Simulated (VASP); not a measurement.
Write the native input for VASP 6.6.1 that does the following.

- Task: single point
- Functional: PBE
- Potentials or basis: VASP PAW PBE potentials, release 64 (Si, Sr_sv)
- Cutoff: 520 eV
- k mesh: 2 × 2 × 2
- Occupations: gaussian, width 0.1 eV
- Spin: no spin polarisation
- Dipole correction: no
- Further INCAR settings: ALGO = Fast; EDIFF = 1e-07; NBANDS = 42

The structure of Sr3Si8 (a cell with a defect) lies in POSCAR:

```
Sr3Si8
1.0
    6.5825150000      0.0000000000      0.0000000000
    0.0000000000      6.5825150000      0.0000000000
    0.0000000000      0.0000000000      6.5825150000
Si Sr
8 3
Direct
    0.1021108193      0.1019544961      0.0909333287
    0.1662844673      0.8364204259      0.3310564427
    0.4161328915      0.9181083522      0.5721790228
    0.3390796679      0.1633620280      0.8298375317
    0.5758270205      0.4129012999      0.9122665121
    0.6567372805      0.6625552695      0.6529425303
    0.9279614251      0.5702264256      0.4346265827
    0.8264988382      0.3226959604      0.1729841861
    0.3720918220      0.3853246062      0.3699944474
    0.8745763587      0.1257135001      0.6290916162
   -0.2464362026      0.8051826695      1.0767601745
```

One way to write it, as run:

INCAR

```
PREC = Accurate ; ENCUT = 520
EDIFF = 1E-7 ; ISMEAR = 0
SIGMA = 0.1 ; LREAL = F
LASPH = T ; NELM = 80
ALGO = Fast ; ISIF = 2
LWAVE = F ; LCHARG = F
GGA = PE ; NBANDS = 42
```

KPOINTS

```
regular mesh
0
Gamma
  2 2 2
```

Potentials or basis: VASP PAW PBE potentials, release 64 (Si, Sr_sv).

Command:

```sh
$ cat potpaw_PBE.64/Si/POTCAR potpaw_PBE.64/Sr_sv/POTCAR > POTCAR
$ mpirun -np 1 vasp_std > vasp.out
```

It gave:

```yaml
Pressure: -0.2 GPa
Largest_force: 1.123 eV/Å
Band_gap_on_the_k_mesh: none (metal or under the smearing width)
```

Caveat: the k mesh is coarse (spacing up to 0.48 Å⁻¹), so the values aren't converged.

Run time: 2.6 min on 1 thread of AMD EPYC 9R45 96-Core Processor (Zen 5) (shared host), peak memory 0.35 GiB.
